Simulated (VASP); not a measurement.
# TlSn (P4/mmm) in VASP: a series of runs

The runs below take TlSn through single point, with PBEsol.

Program: VASP 6.6.1. These are calculated values, not measurements. Logs are shortened: lines on timing, memory, paths and dates and some standing lists are left out, and cuts for length are marked.

### Step 1. The cell of the first run

It takes space group P4/mmm (No. 123, tetragonal). The conventional cell has a = 3.723 Å, b = 3.723 Å, c = 4.375 Å, α = 90.00°, β = 90.00°, γ = 90.00°. Within 4.5 Å of Tl (site symmetry 4/mmm) lie 8 Sn at 3.42 Å and 6 Tl at 3.72 to 4.38 Å. Sn (site symmetry 4/mmm) has 8 Tl at 3.42 Å and 6 Sn at 3.72 to 4.38 Å within 4.5 Å.

### Step 2. Single point, PBEsol (strain +0.030 along x and y, +0.000 along z)

Input file INCAR:

```
SYSTEM = TlSn
PREC = Accurate
ENCUT = 520
EDIFF = 1E-6
ISMEAR = 0
SIGMA = 0.15
LREAL = .False.
LASPH = .True.
NELM = 100
ALGO = Fast
ISIF = 2
LWAVE = .False.
LCHARG = .True.
GGA = PS
LELF = .True.
LVHAR = .True.
NBANDS = 20
```

Input file KPOINTS:

```
Automatic mesh
0
Gamma
  14 14 12
  0 0 0
```

Input file POSCAR:

```
TlSn
1.0
    3.7231717614      0.0000000000      0.0000000000
    0.0000000000      3.7231717614      0.0000000000
    0.0000000000      0.0000000000      4.3750000000
Tl Sn
1 1
Direct
    0.0000000000      0.0000000000      0.0000000000
    0.5000000000      0.5000000000      0.5000000000
```

Potentials or basis: VASP PAW PBE potentials, release 64 (Tl_d, Sn_d).

Run with:

```bash
$ cat potpaw_PBE.64/Tl_d/POTCAR potpaw_PBE.64/Sn_d/POTCAR > POTCAR
$ mpirun -np 1 vasp_std > vasp.out
```

OUTCAR:

```text
SYSTEM = TlSn
   PREC = Accurate
   ENCUT = 520
   EDIFF = 1E-6
   ISMEAR = 0
   LREAL = .False.
   LASPH = .True.
   NELM = 100
   ISIF = 2
   GGA = PS

 ion  position               nearest neighbor table
   1  0.000  0.000  0.000-   2 3.42   2 3.42   2 3.42   2 3.42   2 3.42   2 3.42   2 3.42   2 3.42

   2  0.500  0.500  0.500-   1 3.42   1 3.42   1 3.42   1 3.42   1 3.42   1 3.42   1 3.42   1 3.42

  LATTYP: Found a simple tetragonal cell.
 ALAT       =     3.7231717614
 C/A-ratio  =     1.1750733730

  Lattice vectors:

 A1 = (   3.7231717614,   0.0000000000,   0.0000000000)
 A2 = (   0.0000000000,   3.7231717614,   0.0000000000)
 A3 = (   0.0000000000,   0.0000000000,   4.3750000000)

Analysis of symmetry for initial positions (statically):
=====================================================================
 Subroutine PRICEL returns:
 Original cell was already a primitive cell.

 Routine SETGRP: Setting up the symmetry group for a
 simple tetragonal supercell.

 Subroutine GETGRP returns: Found 16 space group operations
 (whereof 16 operations were pure point group operations)
 out of a pool of 16 trial point group operations.

The static configuration has the point symmetry D_4h.

Analysis of symmetry for dynamics (positions and initial velocities):
=====================================================================
 Subroutine PRICEL returns:
 Original cell was already a primitive cell.

 Routine SETGRP: Setting up the symmetry group for a
 simple tetragonal supercell.

 Subroutine GETGRP returns: Found 16 space group operations
 (whereof 16 operations were pure point group operations)
 out of a pool of 16 trial point group operations.

The dynamic configuration has the point symmetry D_4h.

 Subroutine INISYM returns: Found 16 space group operations
 (whereof 16 operations are pure point group operations),
 and found     1 'primitive' translations

----------------------------------------------------------------------------------------

                                     Primitive cell

  volume of cell :      60.6463

  direct lattice vectors                    reciprocal lattice vectors
     3.723171761  0.000000000  0.000000000     0.268588200  0.000000000  0.000000000
     0.000000000  3.723171761  0.000000000     0.000000000  0.268588200  0.000000000
     0.000000000  0.000000000  4.375000000     0.000000000  0.000000000  0.228571429

  length of vectors
     3.723171761  3.723171761  4.375000000     0.268588200  0.268588200  0.228571429

  position of ions in fractional coordinates (direct lattice)
     0.000000000  0.000000000  0.000000000
     0.500000000  0.500000000  0.500000000

  ion indices of the primitive-cell ions
   primitive index   ion index
                 1           1
                 2           2

----------------------------------------------------------------------------------------

 KPOINTS: Automatic mesh

Automatic generation of k-mesh.
 Grid dimensions read from file:
 generate k-points for:   14   14   12

 Generating k-lattice:

  Cartesian coordinates                     Fractional coordinates (reciprocal lattice)
     0.019184871  0.000000000  0.000000000     0.071428571  0.000000000  0.000000000
     0.000000000  0.019184871  0.000000000     0.000000000  0.071428571  0.000000000
     0.000000000  0.000000000  0.019047619     0.000000000  0.000000000  0.083333333

  Length of vectors
     0.019184871  0.019184871  0.019047619

  Shift w.r.t. Gamma in fractional coordinates (k-lattice)
     0.000000000  0.000000000  0.000000000

 Subroutine IBZKPT returns following result:
 ===========================================

 Found    252 irreducible k-points:

 Following reciprocal coordinates:
            Coordinates               Weight
  0.000000  0.000000  0.000000      1.000000
  0.071429  0.000000  0.000000      4.000000
  0.142857  0.000000  0.000000      4.000000
  0.214286  0.000000  0.000000      4.000000
  0.285714  0.000000  0.000000      4.000000
  0.357143  0.000000  0.000000      4.000000
[... 16 lines left out ...]
  0.285714  0.214286  0.000000      8.000000
  0.357143  0.214286  0.000000      8.000000
 [... further k-points ...]
   k-points           NKPTS =    252   k-points in BZ     NKDIM =    252   number of bands    NBANDS=     20
   number of dos      NEDOS =    301   number of ions     NIONS =      2
   total plane-waves  NPLWV =  28224
   dimension x,y,z NGX =    28 NGY =   28 NGZ =   36
   dimension x,y,z NGXF=    56 NGYF=   56 NGZF=   72
   ions per type =               1   1
   NGX,Y,Z   is equivalent  to a cutoff of  12.50, 12.50, 13.68 a.u.
   NGXF,Y,Z  is equivalent  to a cutoff of  25.00, 25.00, 27.36 a.u.
 SYSTEM =  TlSn
   PREC   = accura    normal or accurate (medium, high low for compatibility)
   ISTART =      0    job   : 0-new  1-cont  2-samecut
   ICHARG =      2    charge: 1-file 2-atom 10-const
   ISPIN  =      1    spin polarized calculation?
   LNONCOLLINEAR =      F non collinear calculations
   LSORBIT =      F    spin-orbit coupling
   LASPH  =      T    aspherical Exc in radial PAW
   ENCUT  =  520.0 eV  38.22 Ry    6.18 a.u.   6.92  6.92  8.13*2*pi/ulx,y,z
   NELM   =    100;   NELMIN=  2; NELMDL= -5     # of ELM steps
   EDIFF  = 0.1E-05   stopping-criterion for ELM
   LREAL  =      F    real-space projection
[... 7 lines left out ...]
   TEBEG  =    0.0;   TEEND  =   0.0 temperature during run
   PSTRESS=    0.0 pullay stress
   NELECT =      27.0000    total number of electrons
   NUPDOWN=      -1.0000    fix difference up-down
   EMIN   =  10.00;   EMAX   =-10.00  energy-range for DOS
   EFERMI =   0.00;   METHOD = LEGACY
   ISMEAR =     0;   SIGMA  =   0.15  broadening in eV -4-tet -1-fermi 0-gaus
   EFERMI_NEDOS =   21; number of points for ismear=-14 and -15
   IALGO  =     68    algorithm
   IMIX   =      4    mixing-type and parameters
     AMIX     =   0.40;   BMIX     =  1.00
     AMIX_MAG =   1.60;   BMIX_MAG =  1.00
  volume/ion in A,a.u.               =      30.32       204.63
  Fermi-wavevector in a.u.,A,eV,Ry     =   1.250052  2.362255 21.260866  1.562630
  Thomas-Fermi vector in A             =   2.384064
   LORBIT       =      0    0 simple, 1 ext, 2 COOP (PROOUT), +10 PAW based schemes
   GGA     = PS    functional components
   LHFCALC =     F    Hartree Fock is set to
   AEXX    =    0.0000 exact exchange contribution
   IVDW    =     0    specifies the selected vdW correction
   LEPSILON=     F    determine dielectric tensor
   LRPA    =     F    only Hartree local field effects (RPA)
 non-spin polarized calculation
 RMM-DIIS sequential band-by-band and
 Gauss-broadening in eV      SIGMA  =   0.15
  energy-cutoff  :      520.00
  volume of cell :       60.65
 maximum number of plane-waves:      1652
 NGX is ok and might be reduce to    28
   NGX = 13   NGY = 13   NGZ = 17

 number of electron      27.0000013 magnetization

 Free energy of the ion-electron system (eV)
  ---------------------------------------------------
  ext. energy  EPLUGINS =         0.00000000
  ---------------------------------------------------
  free energy    TOTEN  =        -6.72710445 eV

  energy without entropy =       -6.71620716  energy(sigma->0) =       -6.72165581

 E-fermi :   6.1958     XC(G=0): -10.0410

 val. band max:        6.1928824098   @ k =   0.2857   0.0714   0.0000
 cond. band min:       6.1987994449   @ k =   0.2857   0.2143   0.0833
 fundamental gap:      0.0059170350
 Fermi energy:         6.1958124074

 k-point     1 :       0.0000    0.0000    0.0000
  band No.  band energies     occupation
      1     -15.2172      2.00000
      2     -15.1952      2.00000
      3     -15.1728      2.00000
      4     -15.1728      2.00000
      5     -15.1635      2.00000
      6      -5.2033      2.00000
[... 12 lines left out ...]
     19      14.9006      0.00000
     20      14.9006      0.00000

 k-point     2 :       0.0714    0.0000    0.0000
  band No.  band energies     occupation
      1     -15.2152      2.00000
      2     -15.1944      2.00000
      3     -15.1736      2.00000
      4     -15.1727      2.00000
      5     -15.1642      2.00000
      6      -5.1945      2.00000
[... 12 lines left out ...]
     19      14.4005      0.00000
     20      14.8514      0.00000

 k-point     3 :       0.1429    0.0000    0.0000
  band No.  band energies     occupation
      1     -15.2104      2.00000
      2     -15.1912      2.00000
      3     -15.1760      2.00000
      4     -15.1723      2.00000
      5     -15.1664      2.00000
      6      -5.1738      2.00000
[... 12 lines left out ...]
     19      13.6741      0.00000
     20      14.6503      0.00000

 k-point     4 :       0.2143    0.0000    0.0000
  band No.  band energies     occupation
      1     -15.2058      2.00000
      2     -15.1843      2.00000
      3     -15.1795      2.00000
      4     -15.1719      2.00000
      5     -15.1695      2.00000
      6      -5.1533      2.00000
[... 12 lines left out ...]
     19      14.1974      0.00000
     20      15.1089      0.00000

 k-point     5 :       0.2857    0.0000    0.0000
  band No.  band energies     occupation
      1     -15.2030      2.00000
      2     -15.1833      2.00000
      3     -15.1743      2.00000
      4     -15.1730      2.00000
      5     -15.1713      2.00000
      6      -5.1397      2.00000
[... 12 lines left out ...]
     19      13.5065      0.00000
     20      16.0605      0.00000
[... 353 lines left out ...]
      6      -5.0763      2.00000
[... 12 lines left out ...]
     19      14.6524      0.00000
     20      16.2527      0.00000

 k-point    22 :       0.2143    0.2143    0.0000
  band No.  band energies     occupation
      1     -15.1848      2.00000
      2     -15.1830      2.00000
      3     -15.1792      2.00000
      4     -15.1785      2.00000
      5     -15.1765      2.00000
      6      -5.0530      2.00000
[... 12 lines left out ...]
     19      14.5796      0.00000
     20      15.3696      0.00000

 k-point    23 :       0.2857    0.2143    0.0000
  band No.  band energies     occupation
      1     -15.1831      2.00000
      2     -15.1829      2.00000
      3     -15.1804      2.00000
      4     -15.1784      2.00000
      5     -15.1720      2.00000
      6      -5.0438      2.00000
[... 12 lines left out ...]
     19      14.6180      0.00000
     20      15.2713      0.00000

 k-point    24 :       0.3571    0.2143    0.0000
  band No.  band energies     occupation
      1     -15.1864      2.00000
      2     -15.1841      2.00000
      3     -15.1825      2.00000
      4     -15.1781      2.00000
      5     -15.1609      2.00000
      6      -5.0698      2.00000
[... 12 lines left out ...]
     19      14.8014      0.00000
     20      15.5033      0.00000

 [... further k-points ...]

------------------------ aborting loop because EDIFF is reached ----------------------------------------

  FORCE on cell =-STRESS in cart. coord.  units (eV):
  Direction    XX          YY          ZZ          XY          YZ          ZX
  --------------------------------------------------------------------------------------
  -------------------------------------------------------------------------------------
  Total       -1.4908076     -1.4908076     -1.1324321      0.0000000     -0.0000000      0.0000000
  in kB      -39.3847398    -39.3847398    -29.9170343      0.0000000     -0.0000000      0.0000000
  external PRESSURE =     -36.2288380 kB  Pullay stress =       0.0000000 kB

 VOLUME and BASIS-vectors are now :
 -----------------------------------------------------------------------------
  energy-cutoff  :      520.00
  volume of cell :       60.65
      direct lattice vectors                 reciprocal lattice vectors
     3.723171761  0.000000000  0.000000000     0.268588200  0.000000000  0.000000000
     0.000000000  3.723171761  0.000000000     0.000000000  0.268588200  0.000000000
     0.000000000  0.000000000  4.375000000     0.000000000  0.000000000  0.228571429

 POSITION                                       TOTAL-FORCE (eV/Angst)
 -----------------------------------------------------------------------------------
      0.00000      0.00000      0.00000         0.000000      0.000000      0.000000
      1.86159      1.86159      2.18750         0.000000      0.000000      0.000000
 -----------------------------------------------------------------------------------
    total drift:                                0.000000      0.000000      0.000000

  FREE ENERGIE OF THE ION-ELECTRON SYSTEM (eV)
  ---------------------------------------------------
  free  energy   TOTEN  =        -6.7271044523 eV

  energy  without entropy=       -6.7162071617  energy(sigma->0) =       -6.72165581
```

Wall time 99 s (1 thread of Intel Xeon 6975P-C (Granite Rapids), shared host); peak memory 0.41 GiB.

What came out:

| Item | Value |
| --- | --- |
| Free energy | -6.7271 eV |
| Pressure | -3.6 GPa |
| Band gap on the k mesh | zero (an odd number of electrons rules out a gap without spin polarisation) |

Levels at points of the mesh, in eV from the Fermi level:
```tsv
k point	band 12	band 13	band 14	band 15	band 16	band 17
(0.00, 0.00, 0.00)	-2.95	-1.18	1.41	1.41	4.96	5.77
(0.50, 0.00, 0.00)	-6.84	1.29	1.63	1.92	2.67	3.79
(0.50, 0.50, 0.00)	-4.71	-2.94	-2.94	2.40	4.51	4.53
(0.00, 0.00, 0.50)	-7.64	3.14	3.17	3.17	3.92	4.68
(0.50, 0.00, 0.50)	-5.55	-3.47	-3.25	4.01	6.45	6.73
(0.50, 0.50, 0.50)	-4.09	-0.87	-0.87	-0.03	-0.03	0.08
```

Caveat: the cell differs from its parent crystal (strain +0.030 along x and y, +0.000 along z); the cell stands under tension; the PAW data sets were made with another functional, which shifts forces and pressure a little; spin-orbit coupling is left out, which moves the levels of the heavy elements.

### Step 3. Single point, PBEsol (strain +0.015 along x and y, +0.030 along z)

Input file INCAR:

```
PREC = Accurate
ENCUT = 520
EDIFF = 1E-7
ISMEAR = 0
SIGMA = 0.15
LREAL = False
LASPH = True
NELM = 80
ALGO = Fast
ISIF = 2
LWAVE = False
LCHARG = False
GGA = PS
NBANDS = 20
```

Input file KPOINTS:

```
Automatic mesh
0
Gamma
  14 14 12
```

Input file POSCAR:

```
TlSn
1.0
    3.6689508134      0.0000000000      0.0000000000
    0.0000000000      3.6689508134      0.0000000000
    0.0000000000      0.0000000000      4.5062500000
Tl Sn
1 1
Direct
    0.0000000000      0.0000000000      0.0000000000
    0.5000000000      0.5000000000      0.5000000000
```

Potentials or basis: VASP PAW PBE potentials, release 64 (Tl_d, Sn_d).

Run with:

```bash
$ cat potpaw_PBE.64/Tl_d/POTCAR potpaw_PBE.64/Sn_d/POTCAR > POTCAR
$ mpirun -np 1 vasp_std > vasp.out
```

Wall time 99 s (1 thread of Intel Xeon 6975P-C (Granite Rapids), shared host); peak memory 0.41 GiB.

The run converged. Its results:

| Item | Value |
| --- | --- |
| Free energy | -6.7368 eV |
| Pressure | -3.6 GPa |
| Band gap on the k mesh | zero (an odd number of electrons rules out a gap without spin polarisation) |

Stress tensor (GPa, compression positive):
```
-3.90  0.00  0.00
 0.00 -3.90  0.00
 0.00  0.00 -3.12
```

Levels at points of the mesh, in eV from the Fermi level:
```
           k point  band 10  band 11  band 12  band 13  band 14  band 15  band 16  band 17  band 18  band 19
(0.00, 0.00, 0.00)   -11.09   -10.01    -3.24    -1.54     1.70     1.70     5.14     5.99     8.27     8.65
(0.50, 0.00, 0.00)   -11.12    -7.37    -6.76     0.94     1.39     1.57     2.36     4.10     5.81     7.05
(0.50, 0.50, 0.00)   -10.96    -5.28    -4.54    -2.85    -2.85     2.25     4.15     4.15     4.30     6.85
(0.00, 0.00, 0.50)   -11.09    -8.32    -7.76     3.28     3.32     3.32     4.15     4.88     4.88     6.50
(0.50, 0.00, 0.50)   -11.05    -6.21    -5.58    -3.52    -3.25     4.26     6.73     6.78     7.12     8.97
(0.50, 0.50, 0.50)   -10.96    -5.10    -4.01    -0.93    -0.93    -0.04    -0.04     0.24     0.68    13.06
```

Caveat: the cell differs from its parent crystal (strain +0.015 along x and y, +0.030 along z); the cell stands under tension; the PAW data sets were made with another functional, which shifts forces and pressure a little; spin-orbit coupling is left out, which moves the levels of the heavy elements.

### Step 4. Single point, PBEsol (strain +0.030 along x and y, +0.015 along z)

Input file INCAR:

```
SYSTEM = TlSn
ALGO = Fast ; EDIFF = 1E-6
ENCUT = 520 ; GGA = PS
ISIF = 2 ; ISMEAR = 0
LASPH = .True. ; LCHARG = .False.
LREAL = .False. ; LWAVE = .False.
NBANDS = 20 ; NELM = 100
PREC = Accurate ; SIGMA = 0.15
```

Input file KPOINTS:

```
k-points
0
Gamma
  14 14 12
  0 0 0
```

Input file POSCAR:

```
TlSn
1.0
    3.7231717614      0.0000000000      0.0000000000
    0.0000000000      3.7231717614      0.0000000000
    0.0000000000      0.0000000000      4.4406250000
Tl Sn
1 1
Direct
    0.0000000000      0.0000000000      0.0000000000
    0.5000000000      0.5000000000      0.5000000000
```

Run with:

```bash
$ cat potpaw_PBE.64/Tl_d/POTCAR potpaw_PBE.64/Sn_d/POTCAR > POTCAR
$ mpirun -np 1 vasp_std > vasp.out
```

It took 87 s on 1 thread of Intel Xeon 6975P-C (Granite Rapids), shared host; peak memory 0.41 GiB.

Results (log left out):

```yaml
Free_energy: -6.7093 eV
Pressure: -4.0 GPa
Band_gap_on_the_k_mesh: zero (an odd number of electrons rules out a gap without spin polarisation)
```

Stress tensor (GPa, compression positive):
```
-4.31  0.00  0.00
 0.00 -4.31  0.00
 0.00  0.00 -3.40
```

Levels at points of the mesh, in eV from the Fermi level:
| k point | band 10 | band 11 | band 12 | band 13 | band 14 | band 15 | band 16 | band 17 | band 18 | band 19 |
| --- | --- | --- | --- | --- | --- | --- | --- | --- | --- | --- |
| (0.00, 0.00, 0.00) | -11.09 | -9.91 | -3.10 | -1.27 | 1.50 | 1.50 | 4.98 | 5.82 | 8.17 | 8.56 |
| (0.50, 0.00, 0.00) | -11.11 | -7.37 | -6.76 | 1.12 | 1.52 | 1.77 | 2.55 | 3.83 | 5.50 | 6.80 |
| (0.50, 0.50, 0.00) | -10.96 | -5.39 | -4.66 | -2.85 | -2.85 | 2.32 | 4.36 | 4.36 | 4.40 | 6.93 |
| (0.00, 0.00, 0.50) | -11.09 | -8.17 | -7.61 | 3.11 | 3.17 | 3.17 | 3.92 | 4.71 | 4.71 | 6.40 |
| (0.50, 0.00, 0.50) | -11.04 | -6.18 | -5.55 | -3.42 | -3.19 | 4.03 | 6.47 | 6.69 | 6.95 | 8.71 |
| (0.50, 0.50, 0.50) | -10.96 | -5.17 | -4.08 | -0.87 | -0.87 | 0.00 | 0.00 | 0.14 | 0.62 | 13.39 |

Caveat: the cell differs from its parent crystal (strain +0.030 along x and y, +0.015 along z); the cell stands under tension; the PAW data sets were made with another functional, which shifts forces and pressure a little; spin-orbit coupling is left out, which moves the levels of the heavy elements.

### Step 5. Summary

| cell | further INCAR settings | gap on the mesh (eV) | pressure (GPa) |
| --- | --- | --- | --- |
| a = 3.723, b = 3.723, c = 4.375 Å, 2 atoms | ALGO = Fast; EDIFF = 1e-06; NBANDS = 20 | none | -3.6 |
| a = 3.669, b = 3.669, c = 4.506 Å, 2 atoms | ALGO = Fast; EDIFF = 1e-07; NBANDS = 20 | none | -3.6 |
| a = 3.723, b = 3.723, c = 4.441 Å, 2 atoms | ALGO = Fast; EDIFF = 1e-06; NBANDS = 20 | none | -4.0 |

Alike in all rows: task single point; level PBEsol; potentials or basis VASP PAW PBE potentials, release 64 (Tl_d, Sn_d); no spin polarisation; k mesh 14 × 14 × 12; cutoff (eV) 520; smearing gaussian 0.15 eV.

Caveats: the cell stands under tension; the PAW data sets were made with another functional, which shifts forces and pressure a little; spin-orbit coupling is left out, which moves the levels of the heavy elements.

Absolute energies hang on the potentials; compare differences alone.
